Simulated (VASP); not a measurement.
Write the native input for VASP 6.6.1 that does the following.

| Property | Result |
| --- | --- |
| Task | electric field gradients |
| Functional | PBEsol |
| Potentials or basis | VASP PAW PBE potentials, release 64 (Y_sv, Pb_d) |
| Cutoff | 520 eV |
| k mesh | 8 × 8 × 8 |
| Occupations | fermi-dirac, width 0.08 eV |
| Spin | no spin polarisation |
| Dipole correction | no |
| Further INCAR settings | ALGO = Normal; EDIFF = 1e-08; NBANDS = 34 |

The structure of YPb3 lies in POSCAR:

```
YPb3
1.0
    4.7906298972      0.0000000000      0.0000000000
    0.0000000000      4.7906298972      0.0000000000
    0.0000000000      0.0000000000      4.7906298972
Y Pb
1 3
Direct
    0.0000000000      0.0000000000      0.0000000000
    0.0000000000      0.5000000000      0.5000000000
    0.5000000000      0.0000000000      0.5000000000
    0.5000000000      0.5000000000      0.0000000000
```

The input as run:

INCAR

```
SYSTEM = YPb3
PREC = Accurate
ENCUT = 520
EDIFF = 1E-8
ISMEAR = -1
SIGMA = 0.08
LREAL = .False.
LASPH = .True.
NELM = 60
ALGO = Normal
ISIF = 2
LWAVE = .False.
LCHARG = .False.
GGA = PS
LEFG = .True.
NBANDS = 34
```

KPOINTS

```
Automatic mesh
0
Gamma
  8 8 8
  0 0 0
```

Potentials or basis: VASP PAW PBE potentials, release 64 (Y_sv, Pb_d).

Run with:

```console
$ cat potpaw_PBE.64/Y_sv/POTCAR potpaw_PBE.64/Pb_d/POTCAR > POTCAR
$ mpirun -np 1 vasp_std > vasp.out
```

It gave:

```yaml
Pressure: 0.6 GPa
Band_gap_on_the_k_mesh: zero (an odd number of electrons rules out a gap without spin polarisation)
Largest_electric_field_gradient_by_atom: Y +0.0; Pb +314.3 V/Å²
```

Caveat: without QUAD_EFG the Cq values of the log hold for a quadrupole moment of 1 mb, not for the nuclei; the PAW data sets were made with another functional, which shifts forces and pressure a little; spin-orbit coupling is left out, which moves the levels of the heavy elements.

Wall time 2.1 min on 1 thread of Intel(R) Xeon(R) Platinum 8124M CPU @ 3.00GHz (Skylake/Cascade Lake), with other jobs on the host, peak memory 0.29 GiB.
